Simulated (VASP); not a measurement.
# Li2Pt (P6/mmm) in VASP: settings compared

Aim: see how the results for Li2Pt move with the level of theory and the settings. Levels: PBEsol, BLYP, LDA. Tasks: single point.

All numbers are computed with VASP 6.6.1; they aren't measurements. Logs are shortened: lines on timing, memory, paths and dates and some standing lists are left out, and cuts for length are marked.

### 1 The cell of the first run

It takes space group P6/mmm (No. 191, hexagonal). The conventional cell has a = 4.186 Å, b = 4.186 Å, c = 2.661 Å, α = 90.00°, β = 90.00°, γ = 120.00°. Li (site symmetry -6m2) has 5 Li at 2.42 to 2.66 Å and 6 Pt at 2.76 Å within 3.2 Å. Within 3.5 Å of Pt (site symmetry 6/mmm) lie 2 Pt at 2.66 Å and 12 Li at 2.76 Å.

### 2 Single point, PBEsol

Contents of INCAR:

```
PREC = Accurate
ENCUT = 520
EDIFF = 1E-7
ISMEAR = -1
SIGMA = 0.2
LREAL = False
LASPH = True
NELM = 80
ALGO = Normal
ISIF = 2
LWAVE = False
LCHARG = False
GGA = PS
ISYM = 0
NBANDS = 15
```

Contents of KPOINTS:

```
Automatic mesh
0
Gamma
  6 6 9
  0.5 0.5 0.5
```

Contents of POSCAR:

```
Li2Pt
1.0
    4.1860000000      0.0000000000      0.0000000000
   -2.0930000000      3.6251800000      0.0000000000
    0.0000000000      0.0000000000      2.6610000000
Li Pt
2 1
Direct
    0.3333333333      0.6666666667      0.5000000000
    0.6666666667      0.3333333333      0.5000000000
    0.0000000000      0.0000000000      0.0000000000
```

Potentials or basis: VASP PAW PBE potentials, release 64 (Li_sv, Pt).

The run is started by

```
> cat potpaw_PBE.64/Li_sv/POTCAR potpaw_PBE.64/Pt/POTCAR > POTCAR
> mpirun -np 1 vasp_std > vasp.out
```

OUTCAR:

```text
PREC = Accurate
   ENCUT = 520
   EDIFF = 1E-7
   ISMEAR = -1
   LREAL = False
   LASPH = True
   NELM = 80
   ISIF = 2
   GGA = PS
   ISYM = 0

 ion  position               nearest neighbor table
   1  0.333  0.667  0.500-   2 2.42   2 2.42   2 2.42   3 2.76   3 2.76   3 2.76   3 2.76   3 2.76
                             3 2.76
   2  0.667  0.333  0.500-   1 2.42   1 2.42   1 2.42   3 2.76   3 2.76   3 2.76   3 2.76   3 2.76
                             3 2.76
   3  0.000  0.000  0.000-   1 2.76   1 2.76   2 2.76   2 2.76   1 2.76   2 2.76   1 2.76   2 2.76
                             2 2.76   2 2.76   1 2.76   1 2.76

IMPORTANT INFORMATION: All symmetrisations will be switched off!
NOSYMM: (Re-)initialisation of all symmetry stuff for point group C_1.

----------------------------------------------------------------------------------------

                                     Primitive cell

  volume of cell :      40.3807

  direct lattice vectors                    reciprocal lattice vectors
     4.186000000  0.000000000  0.000000000     0.238891543  0.137924186  0.000000000
    -2.093000000  3.625180000  0.000000000     0.000000000  0.275848372  0.000000000
     0.000000000  0.000000000  2.661000000     0.000000000  0.000000000  0.375798572

  length of vectors
     4.186000000  4.185997973  2.661000000     0.275848238  0.275848372  0.375798572

  position of ions in fractional coordinates (direct lattice)
     0.333333333  0.666666667  0.500000000
     0.666666667  0.333333333  0.500000000
     0.000000000  0.000000000  0.000000000

  ion indices of the primitive-cell ions
   primitive index   ion index
                 1           1
                 2           2
                 3           3

----------------------------------------------------------------------------------------

 KPOINTS: Automatic mesh

Automatic generation of k-mesh.
 Grid dimensions read from file:
 generate k-points for:    6    6    9

 Generating k-lattice:

  Cartesian coordinates                     Fractional coordinates (reciprocal lattice)
     0.039815257  0.022987364  0.000000000     0.166666667  0.000000000  0.000000000
     0.000000000  0.045974729  0.000000000     0.000000000  0.166666667  0.000000000
     0.000000000  0.000000000  0.041755397     0.000000000  0.000000000  0.111111111

  Length of vectors
     0.045974706  0.045974729  0.041755397

  Shift w.r.t. Gamma in fractional coordinates (k-lattice)
     0.500000000  0.500000000  0.500000000

 Subroutine IBZKPT returns following result:
 ===========================================

 Found    486 irreducible k-points:

[... 53 lines left out ...]
   POTIM  = 0.5000    time-step for ionic-motion
   TEBEG  =    0.0;   TEEND  =   0.0 temperature during run
   PSTRESS=    0.0 pullay stress
   NELECT =      16.0000    total number of electrons
   NUPDOWN=      -1.0000    fix difference up-down
   EMIN   =  10.00;   EMAX   =-10.00  energy-range for DOS
   EFERMI =   0.00;   METHOD = LEGACY
   ISMEAR =    -1;   SIGMA  =   0.20  broadening in eV -4-tet -1-fermi 0-gaus
   EFERMI_NEDOS =   21; number of points for ismear=-14 and -15
   IALGO  =     38    algorithm
   IMIX   =      4    mixing-type and parameters
     AMIX     =   0.40;   BMIX     =  1.00
     AMIX_MAG =   1.60;   BMIX_MAG =  1.00
  volume/ion in A,a.u.               =      13.46        90.83
  Fermi-wavevector in a.u.,A,eV,Ry     =   1.202422  2.272248 19.671559  1.445819
  Thomas-Fermi vector in A             =   2.338204
   LORBIT       =      0    0 simple, 1 ext, 2 COOP (PROOUT), +10 PAW based schemes
   GGA     = PS    functional components
   LHFCALC =     F    Hartree Fock is set to
   AEXX    =    0.0000 exact exchange contribution
   IVDW    =     0    specifies the selected vdW correction
   LEPSILON=     F    determine dielectric tensor
   LRPA    =     F    only Hartree local field effects (RPA)
 non-spin polarized calculation
  energy-cutoff  :      520.00
  volume of cell :       40.38
 maximum number of plane-waves:      1102
   NGX = 15   NGY = 15   NGZ =  9

 number of electron      15.9999993 magnetization

 Free energy of the ion-electron system (eV)
  ---------------------------------------------------
  ext. energy  EPLUGINS =         0.00000000
  ---------------------------------------------------
  free energy    TOTEN  =       -12.39046729 eV

  energy without entropy =      -12.27882483  energy(sigma->0) =      -12.33464606

 E-fermi :   4.9336     XC(G=0): -10.3002

 val. band max:        4.9106046650   @ k =   0.1667   0.2500  -0.0556
 cond. band min:       5.0182623710   @ k =   0.4167   0.4167   0.1667
 fundamental gap:      0.1076577061
 Fermi energy:         4.9336387978

 k-point     1 :       0.0833    0.0833    0.0556
  band No.  band energies     occupation
      1     -39.9429      2.00000
      2     -39.8403      2.00000
      3      -1.3531      2.00000
      4       0.8150      2.00000
      5       1.7767      2.00000
      6       1.9254      2.00000
      7       4.2107      1.94756
      8       4.2332      1.94151
      9       7.6836      0.00000
     10       8.1817      0.00000
     11      12.3062      0.00000
     12      12.5522      0.00000
     13      14.5979      0.00000
     14      15.9015      0.00000
[... 401 lines left out ...]
      2     -39.8729      2.00000
      3      -0.8062      2.00000
      4       1.2813      2.00000
      5       2.4571      1.99999
      6       2.7935      1.99995
      7       3.3349      1.99932
      8       4.1013      1.96931
      9       4.4088      1.86482
     10       5.8637      0.01893
     11      12.7603      0.00000
     12      16.5368      0.00000
     13      17.3954      0.00000
     14      18.5048      0.00000
     15      19.8884      0.00000

 [... further k-points ...]
[... 5 lines left out ...]
  --------------------------------------------------------------------------------------
  -------------------------------------------------------------------------------------
  Total       -0.3847553     -0.3847875     -0.4514729     -0.0000398      0.0000001      0.0000005
  in kB      -15.2658672    -15.2671443    -17.9130106     -0.0015776      0.0000054      0.0000182
  external PRESSURE =     -16.1486740 kB  Pullay stress =       0.0000000 kB

 VOLUME and BASIS-vectors are now :
 -----------------------------------------------------------------------------
  energy-cutoff  :      520.00
  volume of cell :       40.38
      direct lattice vectors                 reciprocal lattice vectors
     4.186000000  0.000000000  0.000000000     0.238891543  0.137924186  0.000000000
    -2.093000000  3.625180000  0.000000000     0.000000000  0.275848372  0.000000000
     0.000000000  0.000000000  2.661000000     0.000000000  0.000000000  0.375798572

 POSITION                                       TOTAL-FORCE (eV/Angst)
 -----------------------------------------------------------------------------------
     -0.00000      2.41679      1.33050        -0.000001     -0.000001     -0.000000
      2.09300      1.20839      1.33050         0.000000      0.000001      0.000001
      0.00000      0.00000      0.00000         0.000000      0.000000     -0.000000
 -----------------------------------------------------------------------------------
    total drift:                                0.000000     -0.000000     -0.000000

  FREE ENERGIE OF THE ION-ELECTRON SYSTEM (eV)
  ---------------------------------------------------
  free  energy   TOTEN  =       -12.3904672927 eV

  energy  without entropy=      -12.2788248326  energy(sigma->0) =      -12.33464606
```

stdout:

```text
POSCAR found type information on POSCAR LiPt
 POSCAR found :  2 types and       3 ions
 scaLAPACK will be used
 -----------------------------------------------------------------------------
|                                                                             |
|                                                                             |
|     You enforced a specific xc type in the INCAR file but a different       |
|     I HOPE YOU KNOW WHAT YOU ARE DOING!                                     |
|                                                                             |
 -----------------------------------------------------------------------------

 LDA part: xc-table for (Slater+PW92), standard interpolation
 POSCAR, INCAR and KPOINTS ok, starting setup
 FFT: planning ... GRIDC
 FFT: planning ... GRID_SOFT
 FFT: planning ... GRID
 WAVECAR not read
 entering main loop
```

Run time: 4.9 min. Hardware: 1 thread of Intel Xeon 8259CL, shared host; peak memory 0.38 GiB.

What came out:

```
Free energy            : -12.3905 eV
Band gap on the k mesh : zero (bands 8 and 9 overlap by 1.80 eV)
```

Levels at points of the mesh, in eV from the Fermi level:
| k point | band 5 | band 6 | band 7 | band 8 | band 9 | band 10 | band 11 | band 12 |
| --- | --- | --- | --- | --- | --- | --- | --- | --- |
| (0.08, 0.08, 0.06) | -3.16 | -3.01 | -0.72 | -0.70 | 2.75 | 3.25 | 7.37 | 7.62 |

Caveat: the cutoff is under 1.25 times the usual one of these potentials, so pressure, stress and relaxed cells hold a basis-set (Pulay) error; the PAW data sets were made with another functional, which shifts forces and pressure a little; spin-orbit coupling is left out, which moves the levels of the heavy elements.

### 3 Single point, BLYP

Contents of INCAR:

```
AGGAC    = 1.0          
AGGAX    = 1.0          
ALDAC    = 0.0          
ALDAX    = 1.0          
ALGO     = Normal         # electronic algorithm
EDIFF    = 1E-6           # SCF threshold, eV
ENCUT    = 520            # plane-wave cutoff, eV
GGA      = B5             # functional
ISIF     = 2              # what is computed and relaxed
ISMEAR   = -1             # smearing method
ISYM     = 0            
LASPH    = T              # aspherical terms in the spheres
LCHARG   = F              # write CHGCAR
LREAL    = F              # projectors in reciprocal space
LWAVE    = F              # write WAVECAR
NBANDS   = 15             # bands
NELM     = 100            # most SCF steps
PREC     = Accurate       # precision mode
SIGMA    = 0.2            # smearing width, eV
```

KPOINTS is that of step 2.

POSCAR is that of step 2.

Potentials or basis: VASP PAW PBE potentials, release 64 (Li_sv, Pt).

The run is started by

```
> cat potpaw_PBE.64/Li_sv/POTCAR potpaw_PBE.64/Pt/POTCAR > POTCAR
> mpirun -np 1 vasp_std > vasp.out
```

Wall time 5.1 min (1 thread of Intel Xeon 8259CL, shared host); peak memory 0.38 GiB.

Results (log left out):

```yaml
Free_energy: -10.4002 eV
Band_gap_on_the_k_mesh: zero (bands 8 and 9 overlap by 1.90 eV)
```

Levels at points of the mesh, in eV from the Fermi level:
| k point | band 6 | band 7 | band 8 | band 9 | band 10 | band 11 |
| --- | --- | --- | --- | --- | --- | --- |
| (0.08, 0.08, 0.06) | -3.08 | -0.79 | -0.77 | 2.72 | 3.21 | 7.44 |

Caveat: the cutoff is under 1.25 times the usual one of these potentials, so pressure, stress and relaxed cells hold a basis-set (Pulay) error; the PAW data sets were made with another functional, which shifts forces and pressure a little; spin-orbit coupling is left out, which moves the levels of the heavy elements.

### 4 Single point, LDA

Contents of INCAR:

```
PREC = Accurate
ENCUT = 520
EDIFF = 1E-7
ISMEAR = -1
SIGMA = 0.2
LREAL = False
LASPH = True
NELM = 100
ALGO = Normal
ISIF = 2
LWAVE = False
LCHARG = True
LELF = True
LVHAR = True
NBANDS = 15
ISYM = 0
```

KPOINTS is that of step 3.

POSCAR is that of step 3.

Potentials or basis: VASP PAW LDA potentials, release 64 (Li_sv, Pt).

The run is started by

```
> cat potpaw_LDA.64/Li_sv/POTCAR potpaw_LDA.64/Pt/POTCAR > POTCAR
> mpirun -np 1 vasp_std > vasp.out
```

It took 5.2 min on 1 thread of Intel Xeon 8259CL, shared host; peak memory 0.37 GiB.

It converged, with:

```yaml
Free_energy: -13.2119 eV
Band_gap_on_the_k_mesh: zero (bands 8 and 9 overlap by 1.80 eV)
```

Levels at points of the mesh, in eV from the Fermi level:
```tsv
k point	band 5	band 6	band 7	band 8	band 9	band 10	band 11	band 12
(0.08, 0.08, 0.06)	-3.17	-3.02	-0.74	-0.72	2.74	3.22	7.33	7.59
```

Caveat: the cutoff is under 1.25 times the usual one of these potentials, so pressure, stress and relaxed cells hold a basis-set (Pulay) error; spin-orbit coupling is left out, which moves the levels of the heavy elements.

### 5 Summary

```tsv
level	potentials or basis	gap on the mesh (eV)
PBEsol	VASP PAW PBE potentials, release 64 (Li_sv, Pt)	none
BLYP	VASP PAW PBE potentials, release 64 (Li_sv, Pt)	none
LDA	VASP PAW LDA potentials, release 64 (Li_sv, Pt)	none
```

Alike in all rows: task single point; no spin polarisation; cell as given; k mesh 6 × 6 × 9, shifted; cutoff (eV) 520; smearing fermi-dirac 0.2 eV.

Caveats: the cutoff is under 1.25 times the usual one of these potentials, so pressure, stress and relaxed cells hold a basis-set (Pulay) error; spin-orbit coupling is left out, which moves the levels of the heavy elements; the PAW data sets were made with another functional, which shifts forces and pressure a little (at least some runs).

Total energies depend on the potentials used, so only differences within one code and one set of settings carry meaning.
